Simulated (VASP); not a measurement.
# LaTe (Fm-3m) in VASP: a series of runs

Runs on LaTe. Level: PBEsol. Tasks: single point, relaxation of cell and atoms.

Program: VASP 6.6.1. These are calculated values, not measurements. Logs are shortened: lines on timing, memory, paths and dates and some standing lists are left out, and cuts for length are marked.

### Step 1. The cell of the first run

The structure is cubic, space group Fm-3m (No. 225). Conventional cell: a = 6.391 Å, b = 6.391 Å, c = 6.391 Å, α = 90.00°, β = 90.00°, γ = 90.00°. La (site symmetry m-3m) has 6 Te at 3.20 Å within 4.2 Å. Within 4.2 Å of Te (site symmetry m-3m) lie 6 La at 3.20 Å.

### Step 2. Single point, PBEsol

INCAR reads:

```
SYSTEM = LaTe
PREC     = Accurate       ! precision mode
ENCUT    = 520            ! plane-wave cutoff, eV
EDIFF    = 1E-6           ! SCF threshold, eV
ISMEAR   = 0              ! smearing method
SIGMA    = 0.1            ! smearing width, eV
LREAL    = .False.        ! projectors in reciprocal space
LASPH    = .True.         ! aspherical terms in the spheres
NELM     = 100            ! most SCF steps
ALGO     = Normal         ! electronic algorithm
ISIF     = 2              ! what is computed and relaxed
LWAVE    = .False.        ! write WAVECAR
LCHARG   = .True.         ! write CHGCAR
GGA      = PS             ! functional
LELF     = .True.         ! ELF
LVHAR    = .True.       
NBANDS   = 16             ! bands
```

KPOINTS reads:

```
regular mesh
0
Gamma
  12 12 12
  0 0 0
```

POSCAR reads:

```
LaTe
1.0
    0.0000000000      3.1956700033      3.1956700033
    3.1956700033      0.0000000000      3.1956700033
    3.1956700033      3.1956700033      0.0000000000
La Te
1 1
Direct
    0.0000000000      0.0000000000      0.0000000000
    0.5000000000      0.5000000000      0.5000000000
```

Potentials or basis: VASP PAW PBE potentials, release 64 (La, Te).

Command:

```console
cat potpaw_PBE.64/La/POTCAR potpaw_PBE.64/Te/POTCAR > POTCAR
mpirun -np 1 vasp_std > vasp.out
```

OUTCAR:

```text
SYSTEM = LaTe
   PREC = Accurate
   ENCUT = 520
   EDIFF = 1E-6
   ISMEAR = 0
   LREAL = .False.
   LASPH = .True.
   NELM = 100
   ISIF = 2
   GGA = PS

 ion  position               nearest neighbor table
   1  0.000  0.000  0.000-   2 3.20   2 3.20   2 3.20   2 3.20   2 3.20   2 3.20
   2  0.500  0.500  0.500-   1 3.20   1 3.20   1 3.20   1 3.20   1 3.20   1 3.20

  LATTYP: Found a face centered cubic cell.
 ALAT       =     6.3913400066

  Lattice vectors:

 A1 = (   0.0000000000,   3.1956700033,   3.1956700033)
 A2 = (   3.1956700033,   0.0000000000,   3.1956700033)
 A3 = (   3.1956700033,   3.1956700033,   0.0000000000)

Analysis of symmetry for initial positions (statically):
=====================================================================
 Subroutine PRICEL returns:
 Original cell was already a primitive cell.

 Routine SETGRP: Setting up the symmetry group for a
 face centered cubic supercell.

 Subroutine GETGRP returns: Found 48 space group operations
 (whereof 48 operations were pure point group operations)
 out of a pool of 48 trial point group operations.

The static configuration has the point symmetry O_h .

Analysis of symmetry for dynamics (positions and initial velocities):
=====================================================================
 Subroutine PRICEL returns:
 Original cell was already a primitive cell.

 Routine SETGRP: Setting up the symmetry group for a
 face centered cubic supercell.

 Subroutine GETGRP returns: Found 48 space group operations
 (whereof 48 operations were pure point group operations)
 out of a pool of 48 trial point group operations.

The dynamic configuration has the point symmetry O_h .

 Subroutine INISYM returns: Found 48 space group operations
 (whereof 48 operations are pure point group operations),
 and found     1 'primitive' translations

----------------------------------------------------------------------------------------

                                     Primitive cell

  volume of cell :      65.2703

  direct lattice vectors                    reciprocal lattice vectors
     0.000000000  3.195670003  3.195670003    -0.156461712  0.156461712  0.156461712
     3.195670003  0.000000000  3.195670003     0.156461712 -0.156461712  0.156461712
     3.195670003  3.195670003  0.000000000     0.156461712  0.156461712 -0.156461712

  length of vectors
     4.519359860  4.519359860  4.519359860     0.270999635  0.270999635  0.270999635

  position of ions in fractional coordinates (direct lattice)
     0.000000000  0.000000000  0.000000000
     0.500000000  0.500000000  0.500000000

  ion indices of the primitive-cell ions
   primitive index   ion index
                 1           1
                 2           2

----------------------------------------------------------------------------------------

 KPOINTS: regular mesh

Automatic generation of k-mesh.
 Grid dimensions read from file:
 generate k-points for:   12   12   12

 Generating k-lattice:

  Cartesian coordinates                     Fractional coordinates (reciprocal lattice)
    -0.013038476  0.013038476  0.013038476     0.083333333  0.000000000  0.000000000
     0.013038476 -0.013038476  0.013038476     0.000000000  0.083333333  0.000000000
     0.013038476  0.013038476 -0.013038476     0.000000000  0.000000000  0.083333333

  Length of vectors
     0.022583303  0.022583303  0.022583303

  Shift w.r.t. Gamma in fractional coordinates (k-lattice)
     0.000000000  0.000000000  0.000000000

 Subroutine IBZKPT returns following result:
 ===========================================

 Found     72 irreducible k-points:

 Following reciprocal coordinates:
            Coordinates               Weight
  0.000000  0.000000  0.000000      1.000000
  0.083333  0.000000  0.000000      8.000000
  0.166667  0.000000  0.000000      8.000000
  0.250000  0.000000  0.000000      8.000000
  0.333333  0.000000  0.000000      8.000000
  0.416667  0.000000  0.000000      8.000000
[... 16 lines left out ...]
  0.500000  0.166667  0.000000     24.000000
 -0.416667  0.166667  0.000000     24.000000
 [... further k-points ...]
   k-points           NKPTS =     72   k-points in BZ     NKDIM =     72   number of bands    NBANDS=     16
   number of dos      NEDOS =    301   number of ions     NIONS =      2
   total plane-waves  NPLWV =  46656
   dimension x,y,z NGX =    36 NGY =   36 NGZ =   36
   dimension x,y,z NGXF=    72 NGYF=   72 NGZF=   72
   ions per type =               1   1
   NGX,Y,Z   is equivalent  to a cutoff of  13.24, 13.24, 13.24 a.u.
   NGXF,Y,Z  is equivalent  to a cutoff of  26.49, 26.49, 26.49 a.u.
 SYSTEM =  LaTe
   PREC   = accura    normal or accurate (medium, high low for compatibility)
   ISTART =      0    job   : 0-new  1-cont  2-samecut
   ICHARG =      2    charge: 1-file 2-atom 10-const
   ISPIN  =      1    spin polarized calculation?
   LNONCOLLINEAR =      F non collinear calculations
   LSORBIT =      F    spin-orbit coupling
   LASPH  =      T    aspherical Exc in radial PAW
   ENCUT  =  520.0 eV  38.22 Ry    6.18 a.u.   8.40  8.40  8.40*2*pi/ulx,y,z
   NELM   =    100;   NELMIN=  2; NELMDL= -5     # of ELM steps
   EDIFF  = 0.1E-05   stopping-criterion for ELM
   LREAL  =      F    real-space projection
   EDIFFG = 0.1E-04   stopping-criterion for IOM
   NSW    =      0    number of steps for IOM
   IBRION =     -1    ionic relax: 0-MD 1-quasi-New 2-CG
   NFREE  =      0    steps in history (QN), initial steepest desc. (CG)
   ISIF   =      2    stress and relaxation
   ISYM   =      2    0-nonsym 1-usesym 2-fastsym
   POTIM  = 0.5000    time-step for ionic-motion
   TEBEG  =    0.0;   TEEND  =   0.0 temperature during run
   PSTRESS=    0.0 pullay stress
   NELECT =      17.0000    total number of electrons
   NUPDOWN=      -1.0000    fix difference up-down
   EMIN   =  10.00;   EMAX   =-10.00  energy-range for DOS
   EFERMI =   0.00;   METHOD = LEGACY
   ISMEAR =     0;   SIGMA  =   0.10  broadening in eV -4-tet -1-fermi 0-gaus
   EFERMI_NEDOS =   21; number of points for ismear=-14 and -15
   IALGO  =     38    algorithm
   IMIX   =      4    mixing-type and parameters
     AMIX     =   0.40;   BMIX     =  1.00
     AMIX_MAG =   1.60;   BMIX_MAG =  1.00
  volume/ion in A,a.u.               =      32.64       220.23
  Fermi-wavevector in a.u.,A,eV,Ry     =   1.045488  1.975687 14.871793  1.093046
  Thomas-Fermi vector in A             =   2.180286
   LORBIT       =      0    0 simple, 1 ext, 2 COOP (PROOUT), +10 PAW based schemes
   GGA     = PS    functional components
   LHFCALC =     F    Hartree Fock is set to
   AEXX    =    0.0000 exact exchange contribution
   IVDW    =     0    specifies the selected vdW correction
   LEPSILON=     F    determine dielectric tensor
   LRPA    =     F    only Hartree local field effects (RPA)
 non-spin polarized calculation
 Gauss-broadening in eV      SIGMA  =   0.10
  energy-cutoff  :      520.00
  volume of cell :       65.27
 maximum number of plane-waves:      1807
 NGX is ok and might be reduce to    36
   NGX = 17   NGY = 17   NGZ = 17

 number of electron      16.9999999 magnetization

 Free energy of the ion-electron system (eV)
  ---------------------------------------------------
  ext. energy  EPLUGINS =         0.00000000
  ---------------------------------------------------
  free energy    TOTEN  =       -12.07835532 eV

  energy without entropy =      -12.07258956  energy(sigma->0) =      -12.07547244

 E-fermi :   8.4259     XC(G=0):  -9.7720

 val. band max:        8.4059131194   @ k =   0.0833   0.0000   0.0000
 cond. band min:       8.4468891139   @ k =  -0.1667   0.2500   0.0833
 fundamental gap:      0.0409759945
 Fermi energy:         8.4259466814

 k-point     1 :       0.0000    0.0000    0.0000
  band No.  band energies     occupation
      1     -24.9394      2.00000
      2      -8.6064      2.00000
      3      -8.6064      2.00000
      4      -8.6064      2.00000
      5      -3.9381      2.00000
      6       6.1484      2.00000
[... 8 lines left out ...]
     15      10.0804      0.00000
     16      10.0804      0.00000

 k-point     2 :       0.0833    0.0000    0.0000
  band No.  band energies     occupation
      1     -24.9377      2.00000
      2      -8.6474      2.00000
      3      -8.6074      2.00000
      4      -8.6074      2.00000
      5      -3.8604      2.00000
      6       5.8095      2.00000
[... 8 lines left out ...]
     15      10.0818      0.00000
     16      10.0893      0.00000

 k-point     3 :       0.1667    0.0000    0.0000
  band No.  band energies     occupation
      1     -24.9331      2.00000
      2      -8.7544      2.00000
      3      -8.6102      2.00000
      4      -8.6102      2.00000
      5      -3.6488      2.00000
      6       5.0912      2.00000
[... 8 lines left out ...]
     15      10.0840      0.00000
     16      10.1189      0.00000

 k-point     4 :       0.2500    0.0000    0.0000
  band No.  band energies     occupation
      1     -24.9267      2.00000
      2      -8.8907      2.00000
      3      -8.6139      2.00000
      4      -8.6139      2.00000
      5      -3.3586      2.00000
      6       4.3338      2.00000
[... 8 lines left out ...]
     15      10.0877      0.00000
     16      10.1803      0.00000
[... 324 lines left out ...]
 k-point    22 :       0.4167    0.1667    0.0000
  band No.  band energies     occupation
      1     -24.9150      2.00000
      2      -9.0058      2.00000
      3      -8.6644      2.00000
      4      -8.6576      2.00000
      5      -3.0976      2.00000
      6       3.7253      2.00000
[... 8 lines left out ...]
     15      10.0666      0.00000
     16      10.2851      0.00000

 k-point    23 :       0.5000    0.1667    0.0000
  band No.  band energies     occupation
      1     -24.9117      2.00000
      2      -9.0591      2.00000
      3      -8.6824      2.00000
      4      -8.6499      2.00000
      5      -2.9670      2.00000
      6       3.5483      2.00000
[... 8 lines left out ...]
     15      10.0607      0.00000
     16      10.3627      0.00000

 k-point    24 :      -0.4167    0.1667    0.0000
  band No.  band energies     occupation
      1     -24.9113      2.00000
      2      -9.0676      2.00000
      3      -8.6983      2.00000
      4      -8.6370      2.00000
      5      -2.9233      2.00000
      6       3.4601      2.00000
[... 8 lines left out ...]
     15      10.0579      0.00000
     16      10.4930      0.00000

 [... further k-points ...]

------------------------ aborting loop because EDIFF is reached ----------------------------------------

  FORCE on cell =-STRESS in cart. coord.  units (eV):
  Direction    XX          YY          ZZ          XY          YZ          ZX
  --------------------------------------------------------------------------------------
  -------------------------------------------------------------------------------------
  Total       -0.0287667     -0.0287667     -0.0287667      0.0000000      0.0000000      0.0000000
  in kB       -0.7061298     -0.7061298     -0.7061298      0.0000000      0.0000000      0.0000000
  external PRESSURE =      -0.7061298 kB  Pullay stress =       0.0000000 kB

 VOLUME and BASIS-vectors are now :
 -----------------------------------------------------------------------------
  energy-cutoff  :      520.00
  volume of cell :       65.27
      direct lattice vectors                 reciprocal lattice vectors
     0.000000000  3.195670003  3.195670003    -0.156461712  0.156461712  0.156461712
     3.195670003  0.000000000  3.195670003     0.156461712 -0.156461712  0.156461712
     3.195670003  3.195670003  0.000000000     0.156461712  0.156461712 -0.156461712

 POSITION                                       TOTAL-FORCE (eV/Angst)
 -----------------------------------------------------------------------------------
      0.00000      0.00000      0.00000        -0.000000     -0.000000      0.000000
      3.19567      3.19567      3.19567         0.000000      0.000000     -0.000000
 -----------------------------------------------------------------------------------
    total drift:                                0.000000      0.000000      0.000000

  FREE ENERGIE OF THE ION-ELECTRON SYSTEM (eV)
  ---------------------------------------------------
  free  energy   TOTEN  =       -12.0783553225 eV

  energy  without entropy=      -12.0725895568  energy(sigma->0) =      -12.07547244
```

It took 1.9 min on 1 thread of AMD EPYC 7R43 (Zen 3), shared host; peak memory 0.24 GiB.

What came out:

- Free energy: -12.0784 eV
- Pressure: -0.1 GPa
- Band gap on the k mesh: zero (an odd number of electrons rules out a gap without spin polarisation)

Levels at points of the mesh, in eV from the Fermi level:
```csv
k point,band 5,band 6,band 7,band 8,band 9,band 10,band 11,band 12,band 13,band 14
"(0.00, 0.00, 0.00)",-12.36,-2.28,-2.28,-2.28,-0.05,-0.05,-0.05,0.65,0.65,1.16
"(0.50, 0.00, 0.00)",-11.18,-5.31,-3.93,-3.93,0.85,1.28,1.28,1.52,1.52,1.62
"(0.50, 0.50, 0.00)",-12.01,-3.64,-2.69,-2.69,-1.69,1.39,1.39,1.48,1.48,1.62
```

Caveat: the PAW data sets were made with another functional, which shifts forces and pressure a little; spin-orbit coupling is left out, which moves the levels of the heavy elements; an odd number of electrons without spin polarisation forces a metal; a magnetic or distorted state may lie lower.

### Step 3. Relaxation of cell and atoms, PBEsol

This run uses another cell than the first one, of 33.32 Å³/atom.

INCAR reads:

```
ALGO = Normal
EDIFF = 1E-7
EDIFFG = -0.005
ENCUT = 600
GGA = PS
IBRION = 2
ISIF = 3
ISMEAR = 0
LASPH = T
LCHARG = F
LREAL = F
LWAVE = F
NELM = 100
NSW = 100
PREC = Accurate
SIGMA = 0.1
```

KPOINTS reads:

```
k-points
0
Gamma
  12 12 12
```

POSCAR reads:

```
LaTe
1.0
    0.0000000000      3.2180000000      3.2180000000
    3.2180000000      0.0000000000      3.2180000000
    3.2180000000      3.2180000000      0.0000000000
La Te
1 1
Direct
    0.0000000000      0.0000000000      0.0000000000
    0.5000000000      0.5000000000      0.5000000000
```

Potentials or basis: VASP PAW PBE potentials, release 64 (La, Te).

Command:

```console
cat potpaw_PBE.64/La/POTCAR potpaw_PBE.64/Te/POTCAR > POTCAR
mpirun -np 1 vasp_std > vasp.out
```

OUTCAR:

```text
EDIFF = 1E-7
   EDIFFG = -0.005
   ENCUT = 600
   GGA = PS
   IBRION = 2
   ISIF = 3
   ISMEAR = 0
   LASPH = T
   LREAL = F
   NELM = 100
   NSW = 100
   PREC = Accurate

 ion  position               nearest neighbor table
   1  0.000  0.000  0.000-   2 3.22   2 3.22   2 3.22   2 3.22   2 3.22   2 3.22
   2  0.500  0.500  0.500-   1 3.22   1 3.22   1 3.22   1 3.22   1 3.22   1 3.22

  LATTYP: Found a face centered cubic cell.
 ALAT       =     6.4360000000

  Lattice vectors:

 A1 = (   0.0000000000,   3.2180000000,   3.2180000000)
 A2 = (   3.2180000000,   0.0000000000,   3.2180000000)
 A3 = (   3.2180000000,   3.2180000000,   0.0000000000)

Analysis of symmetry for initial positions (statically):
=====================================================================
 Subroutine PRICEL returns:
 Original cell was already a primitive cell.

[... 267 lines left out ...]
      7       6.1587      2.00000
      8       6.1587      2.00000
      9       8.3892      1.48834
     10       8.3892      1.48834
     11       8.3892      1.48834
     12       9.0853      0.00000
[... 331 lines left out ...]
 k-point    24 :      -0.4167    0.1667    0.0000
  band No.  band energies     occupation
      1     -24.8982      2.00000
      2      -9.0580      2.00000
      3      -8.6871      2.00000
      4      -8.6255      2.00000
      5      -2.9128      2.00000
      6       3.4680      2.00000
      7       4.6112      2.00000
      8       4.6942      2.00000
      9       9.1705      0.00000
     10       9.5164      0.00000
     11       9.6433      0.00000
     12       9.8954      0.00000

 [... further k-points ...]

------------------------ aborting loop because EDIFF is reached ----------------------------------------

  FORCE on cell =-STRESS in cart. coord.  units (eV):
  Direction    XX          YY          ZZ          XY          YZ          ZX
  --------------------------------------------------------------------------------------
  -------------------------------------------------------------------------------------
  Total       -0.0009366     -0.0009366     -0.0009366      0.0000000      0.0000000      0.0000000
  in kB       -0.0230123     -0.0230123     -0.0230123      0.0000000      0.0000000      0.0000000
  external PRESSURE =      -0.0230123 kB  Pullay stress =       0.0000000 kB
[... 17 lines left out ...]
  FREE ENERGIE OF THE ION-ELECTRON SYSTEM (eV)
  ---------------------------------------------------
  free  energy   TOTEN  =       -12.0787246927 eV

  energy  without entropy=      -12.0729694349  energy(sigma->0) =      -12.07584706

 reached required accuracy - stopping structural energy minimisation
```

OSZICAR:

```text
N       E                     dE             d eps       ncg     rms          rms(c)
DAV:   1     0.157673561606E+03    0.15767E+03   -0.64199E+03  1728   0.183E+03
DAV:   2     0.212543970573E+01   -0.15555E+03   -0.15301E+03  2592   0.255E+02
DAV:   3    -0.105347162782E+02   -0.12660E+02   -0.12407E+02  2272   0.114E+02
[... 32 lines left out ...]
DAV:   5    -0.120787174996E+02   -0.31238E-05   -0.15896E-04  3168   0.951E-02    0.257E-02
DAV:   6    -0.120787233724E+02   -0.58727E-05   -0.86099E-05  3164   0.977E-02    0.854E-03
DAV:   7    -0.120787241309E+02   -0.75850E-06   -0.54263E-06  2936   0.235E-02    0.432E-03
DAV:   8    -0.120787246017E+02   -0.47083E-06   -0.22280E-06  2648   0.126E-02    0.200E-03
DAV:   9    -0.120787246927E+02   -0.90963E-07   -0.67612E-07  2920   0.628E-03
   3 F= -.12078725E+02 E0= -.12075847E+02  d E =-.594743E-02
```

Wall time 3.7 min (1 thread of AMD EPYC 7R43 (Zen 3), shared host); peak memory 0.25 GiB.

What came out:

| Property | Result |
| --- | --- |
| Free energy | -12.0787 eV |
| Relaxed volume | 32.60 Å³/atom |
| Relaxed cell | a = 4.518 Å, b = 4.518 Å, c = 4.518 Å, α = 60.00°, β = 60.00°, γ = 60.00° |
| Space group after relaxing (to 0.1 Å) | Fm-3m (No. 225) |
| Energy gained by relaxing | 3.0 meV/atom |
| Ionic steps | 3 |
| Pressure after relaxing | 0.0 GPa |
| Band gap on the k mesh | zero (an odd number of electrons rules out a gap without spin polarisation) |

The path:
| step | energy change (eV) | largest force (eV/Å) | pressure (GPa) | volume (Å³) |
| --- | --- | --- | --- | --- |
| 1 | 0.0000 | 0.0000 | -1.29 | 66.65 |
| 2 | -0.0021 | 0.0000 | 1.11 | 64.09 |
| 3 | -0.0059 | 0.0000 | 0.00 | 65.21 |

Final structure:
```
La Te
1.0
     0.00000    3.19463    3.19463
     3.19463    0.00000    3.19463
     3.19463    3.19463    0.00000
La Te
1 1
Direct
  0.00000 0.00000 0.00000
  0.50000 0.50000 0.50000
```

Levels at points of the mesh, in eV from the Fermi level:
```tsv
k point	band 7	band 8	band 9	band 10	band 11	band 12
(0.00, 0.00, 0.00)	-2.28	-2.28	-0.05	-0.05	-0.05	0.65
(0.50, 0.00, 0.00)	-3.94	-3.94	0.86	1.28	1.28	1.52
(0.50, 0.50, 0.00)	-2.69	-2.69	-1.69	1.39	1.40	1.48
```

Caveat: the PAW data sets were made with another functional, which shifts forces and pressure a little; spin-orbit coupling is left out, which moves the levels of the heavy elements; an odd number of electrons without spin polarisation forces a metal; a magnetic or distorted state may lie lower.

[end of part 1 of 2]

The gap in the log of VASP goes by the Fermi energy; the results here count the filled bands.